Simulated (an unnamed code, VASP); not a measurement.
# AlN: VASP beside the unnamed code

Aim: how closely do two programs agree when they are given the same cell, functional and k mesh? The cell is a member of a volume series, scaled by 0.985 from a relaxed one, so a pressure remains. Other levels of theory on this material are compared in a session of their own.

Method: plane waves, with VASP 6.6.1 beside it; single point at r2SCAN, single point at r2SCAN with rVV10 and single point at PBEsol with D4, in the unnamed code.

## Step 1: The structure

Symmetry: P6_3mc, No. 186, hexagonal system. Conventional cell: a = 3.089 Å, b = 3.089 Å, c = 4.950 Å, α = 90.00°, β = 90.00°, γ = 120.00°. Al has 4 N at 1.88 to 1.89 Å nearest. Nearest to N lie 4 Al at 1.88 to 1.89 Å. Farther neighbours and most contacts between anions are not listed.

As a file:

```xyz
4
Lattice="3.0895 0.0000 0.0000 -1.5447 2.6756 0.0000 0.0000 0.0000 4.9503" Properties=species:S:1:pos:R:3 pbc="T T T"
Al    1.5447    0.8919    2.4834
Al    0.0000    1.7837    0.0083
N     1.5447    0.8919    4.3727
N     0.0000    1.7837    1.8976
```

## Step 2: VASP: single point, r2SCAN, volume scaled by 0.985

A single point gives forces, pressure and levels at one fixed geometry, so differences don't come from the geometry; what else differs is listed under the comparison.

Lines of VASP's logs that name or quote its potential files are left out.

The input asks for a relaxation, which ended at its first step since no free force or stress exceeded the threshold; so it serves as a single point.

File INCAR:

```
SYSTEM = AlN
PREC = Accurate
ENCUT = 520
EDIFF = 1E-06
NELM = 100
ISMEAR = 0
SIGMA = 0.03
LREAL = .FALSE.
ALGO = Normal
METAGGA = R2SCAN
LASPH = .TRUE.
NBANDS = 14
LORBIT = 11
LWAVE = .FALSE.
LCHARG = .FALSE.
KPAR = 8
IBRION = 2
NSW = 30
ISIF = 4
EDIFFG = -0.01
```

File POSCAR:

```
AlN
1.0
    3.0894671120      0.0000000000      0.0000000000
   -1.5447335560      2.6755570032      0.0000000000
    0.0000000000      0.0000000000      4.9502774277
Al N
2 2
Direct
    0.6666666667      0.3333333333      0.5016770238
    0.3333333333      0.6666666667      0.0016770238
    0.6666666667      0.3333333333      0.8833229762
    0.3333333333      0.6666666667      0.3833229762
```

File KPOINTS:

```
Automatic mesh
0
Gamma
9 9 4
0 0 0
```

PAW data sets: Al and N (PBE family, release 64).

Started as:

```sh
mpirun -np 8 vasp_std
```

Numbers of over 12 decimals in the logs are rounded to 6 here.

Log:

```text
[banner, memory and clock lines left out]
running    8 mpi-ranks, on    1 nodes
 distrk:  each k-point on    1 cores,    8 groups
 distr:  one band on    1 cores,    1 groups

 POSCAR found type information on POSCAR AlN
 POSCAR found :  2 types and       4 ions
|                                                                             |
|           W    W    AA    RRRRR   N    N  II  N    N   GGGG   !!!           |
|           W    W   A  A   R    R  NN   N  II  NN   N  G    G  !!!           |
|           W    W  A    A  R    R  N N  N  II  N N  N  G       !!!           |
|           W WW W  AAAAAA  RRRRR   N  N N  II  N  N N  G  GGG   !            |
|           WW  WW  A    A  R   R   N   NN  II  N   NN  G    G                |
|           W    W  A    A  R    R  N    N  II  N    N   GGGG   !!!           |
|                                                                             |
|     For optimal performance we recommend to set                             |
|       NCORE = 2 up to number-of-cores-per-socket                            |
|     NCORE specifies how many cores store one orbital (NPAR=cpu/NCORE).      |
|     This setting can greatly improve the performance of VASP for DFT.       |
|     The default, NCORE=1 might be grossly inefficient on modern             |
|     multi-core architectures or massively parallel machines. Do your        |
|     Unfortunately you need to use the default for GW and RPA                |
|     calculations (for HF NCORE is supported but not extensively tested      |
|     yet).                                                                   |
|                                                                             |

|                                                                             |
|               ----> ADVICE to this user running VASP <----                  |
|                                                                             |
|     You enforced a specific xc type in the INCAR file but a different       |
|     [... a line on the potential file left out ...]
|     I HOPE YOU KNOW WHAT YOU ARE DOING!                                     |
|                                                                             |

 LDA part: xc-table for (None), standard interpolation
 POSCAR, INCAR and KPOINTS ok, starting setup
 FFT: planning ... GRIDC
 FFT: planning ... GRID_SOFT
 FFT: planning ... GRID
 WAVECAR not read
 entering main loop
       N       E                     dE             d eps       ncg     rms          rms(c)
DAV:   1     0.373587117131E+02    0.37359E+02   -0.77409E+03  1016   0.106E+03
DAV:   2    -0.429998575370E+02   -0.80359E+02   -0.73364E+02  1406   0.213E+02
DAV:   3    -0.471165244111E+02   -0.41167E+01   -0.40976E+01  1368   0.501E+01
DAV:   4    -0.471464225307E+02   -0.29898E-01   -0.29896E-01  1134   0.492E+00
DAV:   5    -0.471468067610E+02   -0.38423E-03   -0.38420E-03  1356   0.571E-01    0.127E+01
DAV:   6    -0.381376749446E+02    0.90091E+01   -0.10020E+01  1230   0.234E+01    0.527E+00
DAV:   7    -0.384076303289E+02   -0.26996E+00   -0.14127E+00  1266   0.833E+00    0.340E+00
DAV:   8    -0.384597484589E+02   -0.52118E-01   -0.93813E-02  1086   0.320E+00    0.885E-01
DAV:   9    -0.384488521819E+02    0.10896E-01   -0.30038E-02  1236   0.140E+00    0.242E-01
DAV:  10    -0.384494011649E+02   -0.54898E-03   -0.34455E-03  1254   0.405E-01    0.110E-01
DAV:  11    -0.384493129995E+02    0.88165E-04   -0.14760E-04  1260   0.105E-01    0.299E-02
DAV:  12    -0.384493138420E+02   -0.84252E-06   -0.60591E-06  1254   0.206E-02
   1 F= -.38449314E+02 E0= -.38449314E+02  d E =-.384493E+02
 curvature:   0.00 expect dE= 0.000E+00 dE for cont linesearch  0.000E+00
 trial: gam= 0.00000 g(F)=  0.639E-05 g(S)=  0.272E-04 ort = 0.000E+00 (trialstep = 0.100E+01)
 search vector abs. value=  0.336E-04
 reached required accuracy - stopping structural energy minimisation
```

OUTCAR, selected parts (step 2):

```text
ion  position               nearest neighbor table
   1  0.667  0.333  0.502-   4 1.88   4 1.88   4 1.88   3 1.89   2 3.05   2 3.05   2 3.05   2 3.05
                             2 3.05   2 3.05
   2  0.333  0.667  0.002-   3 1.88   3 1.88   3 1.88   4 1.89   1 3.05   1 3.05   1 3.05   1 3.05
                             1 3.05   1 3.05
   3  0.667  0.333  0.883-   2 1.88   2 1.88   2 1.88   1 1.89
   4  0.333  0.667  0.383-   1 1.88   1 1.88   1 1.88   2 1.89

  LATTYP: Found a hexagonal cell.
 ALAT       =     3.0894671120
 C/A-ratio  =     1.6023078571

 Subroutine GETGRP returns: Found 12 space group operations
 (whereof  6 operations were pure point group operations)

The static configuration has the point symmetry C_3v.
 The point group associated with its full space group is C_6v.

 Found     36 irreducible k-points:

   k-points           NKPTS =     36   k-points in BZ     NKDIM =     36   number of bands    NBANDS=     14

   dimension x,y,z NGX =    24 NGY =   24 NGZ =   40
   dimension x,y,z NGXF=    48 NGYF=   48 NGZF=   80

   ENCUT  =  520.0 eV  38.22 Ry    6.18 a.u.   5.74  5.74  9.20*2*pi/ulx,y,z

   NELECT =      16.0000    total number of electrons

 k-points in reciprocal lattice and weights: Automatic mesh
   0.00000000  0.00000000  0.00000000       0.003
   0.11111111  0.00000000  0.00000000       0.019
   0.22222222  0.00000000  0.00000000       0.019
   0.33333333  0.00000000  0.00000000       0.019
   0.44444444  0.00000000  0.00000000       0.019
   0.11111111  0.11111111  0.00000000       0.019
   0.22222222  0.11111111  0.00000000       0.037
   0.33333333  0.11111111  0.00000000       0.037
   0.44444444  0.11111111  0.00000000       0.019
[...]
0.33333333  0.22222222  0.50000000       0.037
   0.33333333  0.33333333  0.50000000       0.006

 average (electrostatic) potential at core
       1 -74.2853       2 -74.2853       3 -62.5364       4 -62.5364

 E-fermi :   6.2937

 k-point     1 :       0.0000    0.0000    0.0000
  band No.  band energies     occupation
    ...
      4       5.1878      2.00000
      5       5.1878      2.00000
      6       5.8526      2.00000
      7       5.8526      2.00000
      8       6.0823      2.00000
      9      11.1572      0.00000
     10      13.7734      0.00000
     11      17.8434      0.00000
     12      18.2491      0.00000
     13      18.2491      0.00000
    ...

 k-point     2 :       0.1111    0.0000    0.0000
  band No.  band energies     occupation
    ...
      4       4.4807      2.00000
      5       4.9837      2.00000
      6       5.1857      2.00000
      7       5.8265      2.00000
      8       6.0103      2.00000
      9      11.8381      0.00000
     10      14.3925      0.00000
     11      17.0554      0.00000
     12      17.3074      0.00000
     13      18.7359      0.00000
    ...

 k-point     3 :       0.2222    0.0000    0.0000
  band No.  band energies     occupation
    ...
      4       2.9524      2.00000
      5       3.9050      2.00000
      6       4.5644      2.00000
      7       5.6961      2.00000
      8       5.7439      2.00000
      9      12.9697      0.00000
     10      14.8250      0.00000
     11      15.3405      0.00000
     12      17.0304      0.00000
     13      18.9043      0.00000
    ...

  Total        0.8339129      0.8339129      0.7757799      0.0000000      0.0000000     -0.0000000
  in kB       32.6515617     32.6515617     30.3753845      0.0000000      0.0000000     -0.0000000
  external PRESSURE =      31.8928359 kB  Pullay stress =       0.0000000 kB

  energy-cutoff  :      520.00
  volume of cell :       40.92
      direct lattice vectors                 reciprocal lattice vectors
     3.089467112  0.000000000  0.000000000     0.323680416  0.186876975  0.000000000
    -1.544733556  2.675557003  0.000000000     0.000000000  0.373753951  0.000000000
     0.000000000  0.000000000  4.950277428     0.000000000  0.000000000  0.202008880

 POSITION                                       TOTAL-FORCE (eV/Angst)
 -----------------------------------------------------------------------------------
      1.54473      0.89185      2.48344         0.000000     -0.000000     -0.005753
     -0.00000      1.78370      0.00830        -0.000000      0.000000     -0.005753
      1.54473      0.89185      4.37269        -0.000000     -0.000000      0.005753
     -0.00000      1.78370      1.89756         0.000000      0.000000      0.005753
 -----------------------------------------------------------------------------------
    total drift:                               -0.000000      0.000000      0.003910

  FREE ENERGIE OF THE ION-ELECTRON SYSTEM (eV)
  ---------------------------------------------------
  free  energy   TOTEN  =       -38.4493138420 eV

  energy  without entropy=      -38.4493138420  energy(sigma->0) =      -38.44931384

 reached required accuracy - stopping structural energy minimisation

 total charge
# of ion       s       p       d       tot
------------------------------------------
    1        0.371   0.459   0.000   0.830
    2        0.371   0.459   0.000   0.830
    3        1.232   2.687   0.000   3.918
    4        1.232   2.687   0.000   3.918
--------------------------------------------------
tot          3.205   6.291   0.000   9.496

[... 3 further parts left out ...]
```

CONTCAR:

```
AlN
   1.00000000000000
     3.0894671119999999    0.0000000000000000    0.0000000000000000
    -1.5447335560000000    2.6755570031999998    0.0000000000000000
     0.0000000000000000    0.0000000000000000    4.9502774276999997
  Al              N
     2     2
Direct
     0.6666666667000030    0.3333333332999970    0.5016770237999992
     0.3333333332999970    0.6666666667000030    0.0016770237999992
     0.6666666667000030    0.3333333332999970    0.8833229761999988
     0.3333333332999970    0.6666666667000030    0.3833229761999988
```

## Step 3: unnamed code: single point, r2SCAN, volume scaled by 0.985

The unnamed code runs on its default PAW (the set named soft_2) files.

The same cell, functional, mesh and smearing now go to the unnamed code, which takes its cutoff from its data sets.

File input.yaml:

```yaml
crystal:
  lattice:
    - [3.08946711, 0.0, 0.0]
    - [-1.54473356, 2.675557, 0.0]
    - [0.0, 0.0, 4.95027743]
  atoms:
    - { symbol: Al, position: [0.66666667, 0.33333333, 0.50167702] }
    - { symbol: Al, position: [0.33333333, 0.66666667, 0.00167702] }
    - { symbol: "N", position: [0.66666667, 0.33333333, 0.88332298] }
    - { symbol: "N", position: [0.33333333, 0.66666667, 0.38332298] }
hamiltonian:
  xc: r2scan
  pseudopotentials: { kind: paw }
kpoints:
  mp_grid: { grid: [9, 9, 4] }
scf:
  occupations: { method: gaussian, width: 0.03 }
  n_extra_bands: 5
output:
  forces: true
  stress: true
  eigenvalues: true
  write_density: true
  write_potential: true
  elf: true
  volumetric_format: npy
```

Started as:

```sh
dft run input.yaml --threads 2 --pin off --max-ram 4608MiB --backend cpu --events-out ev --progress --plain --runs-dir out
```

Log:

```text
scf.n_extra_bands = 5 over 8 filled bands (N_el = 16.0): the run solves 13 bands
Engine: dft, aarch64-unknown-linux-gnu
Pseudopotentials: kind: paw
Pseudopotential: Al, paw, valence charge 3, recommended cutoff 500 eV (meta_gga), Al.paw
Pseudopotential: N, paw, valence charge 5, recommended cutoff 500 eV (meta_gga), N.paw
Functional definition: r2SCAN
  parameter k0 = 0.174
  parameter k1 = 0.065
  parameter a1 = 4.9479
  exchange = r2scan_x(k0 = k0, k1 = k1, a1 = a1)
  correlation = r2scan_c
Crystal: 4 atoms, lattice volume = 40.919 Å³
Basis set: ecut = 500 eV, 1087 PW (Γ), exchange–correlation on 96×96×160 points (64 copies of the dense FFT grid, shifted against one another)
Bands: 13, of which v1, the nominal top of the filled ones, is band 8 counted from 1 (7 counted from 0)
Symmetry: 12 space group operations
Space group: P63mc (ITA 186), of the structure as read, at distance tolerance 3.4e-5 Å
k-points: 36 of 324 (time reversal used)
Non-local potential: Al, projectors of the file, l = 0: 2, l = 1: 2, l = 2: 1
Non-local potential: N, projectors of the file, l = 0: 2, l = 1: 2, l = 2: 1
PAW form: soft (Blöchl's): semilocal exchange-correlation on the pseudo side does not see the compensation charge
PAW frozen core: Al, regenerated for the run's functional (the file was generated under x = pbe(κ = 0.804, μ = 0.219515), c = pbe(β = 0.066725))
PAW frozen core: N, regenerated for the run's functional (the file was generated under x = pbe(κ = 0.804, μ = 0.219515), c = pbe(β = 0.066725))
PAW one-centre angular grid: Al, 302 points (default); XC on 160 Gauss nodes
PAW one-centre angular grid: N, 302 points (default); XC on 160 Gauss nodes
Initial density: superposition of atomic densities (neutral atoms: chi_scale 0, normalization atom), corrected by the library's trained network
Initial wavefunctions: pseudopotential atomic-orbital guess
Functional: x = r2scan, c = r2scan; τ floored in thin density (d = 2e-4 eV/Å³)
SCF iter   1: F=—  HF=-1856.816373 eV  |F-HF|=—  |Δ(HF+E_count)|=         —  Δρ=6.53e-3  dr2=1.69e-2  dr2_τ=3.28e-1  ethr=1.77e-3  ⟨swp⟩=6.0  Hψ=3131  notcnv=0
preconditioner: auto → none  [insulator: Δε(μ)=4.933 eV  Ē_g=15.082 eV  σ=0.030 eV  W_gap=1.00  n_scr=2 (ndim 8)  ℏωp=23.2 eV  f_vac=0.000  D(μ)=0.00/eV (n_scr^D=0)  ε∞_Penn≈3.4]
SCF iter   2: F=—  HF=-1856.962884 eV  |F-HF|=—  |Δ(HF+E_count)|=   1.47e-1  Δρ=4.52e-3  dr2=3.79e-3  dr2_τ=2.76e-4  ethr=1.06e-4  ⟨swp⟩=3.0  Hψ=1313  notcnv=0  defer=36
SCF iter   3: F=—  HF=-1856.962561 eV  |F-HF|=—  |Δ(HF+E_count)|=   3.23e-4  Δρ=5.97e-4  dr2=1.04e-4  dr2_τ=5.37e-5  ethr=2.37e-5  ⟨swp⟩=2.0  Hψ=576  notcnv=0  defer=36
SCF iter   4: F=—  HF=-1856.962557 eV  |F-HF|=—  |Δ(HF+E_count)|=   4.43e-6  Δρ=1.69e-4  dr2=1.20e-5  dr2_τ=7.26e-7  ethr=6.47e-7  ⟨swp⟩=2.1  Hψ=679  notcnv=0  defer=36
SCF iter   5: F=—  HF=-1856.962553 eV  |F-HF|=—  |Δ(HF+E_count)|=   3.64e-6  Δρ=5.88e-5  dr2=1.66e-6  dr2_τ=1.42e-7  ethr=7.48e-8  ⟨swp⟩=2.0  Hψ=709  notcnv=0  defer=36
SCF iter   6: F=—  HF=-1856.962553 eV  |F-HF|=—  |Δ(HF+E_count)|=   5.72e-8  Δρ=2.98e-5  dr2=4.24e-7  dr2_τ=7.36e-9  ethr=1.04e-8  ⟨swp⟩=2.0  Hψ=660  notcnv=0  defer=36
SCF iter   7: F=-1856.962553 eV  HF=-1856.962553 eV  |F-HF|=1.97e-8  |Δ(HF+E_count)|=   5.63e-8  Δρ=8.59e-6  dr2=3.51e-8  dr2_τ=7.32e-10  ethr=6.25e-10  ⟨swp⟩=9.2  Hψ=3354  notcnv=0
SCF 1 converged in 7 iterations: F = -1856.962553 eV  dr2 = 3.51e-8
  greatest PAW one-centre occupation: 0.795 electrons in one spin orbital (limit 2), on the N atom at site 3 (counted from 0), in its partial waves of l = 0
SCF converged after 7 iterations
Free energy (F): -1856.962553 eV
Harris-Foulkes:  -1856.962553 eV  (|F-HF|=1.97e-8)
Internal energy: -1856.962553 eV  (E = F + TS)
E sigma→0 (E₀):  -1856.962553 eV
Fermi energy:    9.626024 eV
--- Per-component energies (eV) ---
  E_band       = 25.448258
  E_kinetic    = 322.915006
  E_local      = -445.672983  (includes V_loc(G=0)·N_el)
  E_nonlocal   = 108.869461
  E_hartree    = 156.477225
  E_xc         = -198.287536
  E_vxc        = -239.097649  (∫ρ·V_xc dr)
  E_paw        = -1205.181993  (= ΣΔE_a)
  E_vpaw       = -47.328876  (= ΣTr[D̂ρ^β])
  E_aug_tail   = 0.000037  (compensation charges beyond the density's cutoff)
  E_vtau       = 12.813025  (kinetic-family band-sum trace: ∫τ·v_τ [+ j·A + Jᵃ·Aᵃ] dr)
  E_ewald      = -595.902424
  E_core_change = -0.179345  (= ΣΔE_core)
  E_smearing   = -0.000000  (= −TS)
  E_closure    = 0.000000  (closes the sum)
  Σ components = -1856.962553   (vs F -1856.962553, Δ=0.00e0)
--- Forces (eV/Å), atoms counted from 1 ---
  atom   1  Al    -0.00000000    -0.00000000    -0.00630110
  atom   2  Al     0.00000000     0.00000000    -0.00630110
  atom   3  N     -0.00000000     0.00000000     0.00646783
  atom   4  N      0.00000000    -0.00000000     0.00646783
  max |Σ_I F_I| component: 3.33e-4 eV/Å
--- Stress (GPa, compression-positive) ---
        3.742378      -0.000000       0.000000
       -0.000000       3.742378      -0.000000
        0.000000       0.000000       3.509947
  P = ⅓ Tr σ = 3.6649 GPa (36.649 kbar)
--- Band table (eV; the first three rows and the last of 36) ---
  k-point 0: bands = [... 4 lower, 6.2132, 6.8798, 6.8798, 7.1086, 12.1434, 14.7881, 18.8549, 19.2856, ... 1 higher]
  k-point 1: bands = [... 4 lower, 6.3061, 6.3061, 6.7774, 6.7774, 13.1100, 14.8887, 18.5042, 19.2399, ... 1 higher]
  k-point 2: bands = [... 4 lower, 6.5369, 6.5369, 6.5369, 6.5369, 14.4926, 14.4926, 18.5722, 18.5722, ... 1 higher]
  k-point 35: bands = [... 4 lower, 3.1254, 3.1254, 6.2914, 6.2914, 15.3199, 15.3199, 15.8577, 15.8577, ... 1 higher]
```

The job ended after 5.8 s (2 threads of Arm Neoverse N1, shared host; peak memory 0.38 GiB).

The run ends at a pressure of 3.66 GPa, with forces up to 0.0065 eV/Å.

## Step 4: Differences

Known differences besides the potentials themselves: VASP keeps PBE cores, the unnamed code makes them for the functional; the cutoff is 500 eV in the unnamed code and 520 eV in VASP. Total energies have different zeros and are not compared.

Compared:

| quantity | unnamed code | VASP | difference |
| --- | --- | --- | --- |
| pressure (GPa) | 3.66 | 3.19 | +0.48 |
| gap on the k mesh (eV) | 5.035 | 5.075 | -0.040 |

A gap on the mesh is an upper bound, since the band edges may lie between its points.

(Continued in part 2 of 2.)

[Lines on the potential files, build, host, timing and source positions are cut from VASP's logs without a mark.]

[Logs are printed without paths, hosts, clocks, repeated set-up lines and the standing remarks that a program may print on its own settings, such as how far it seeks lower states.]

[Hosts, paths, dates, database ids (printed as entryN), source tags and the programs' standing remarks are cut or masked in the printed files.]
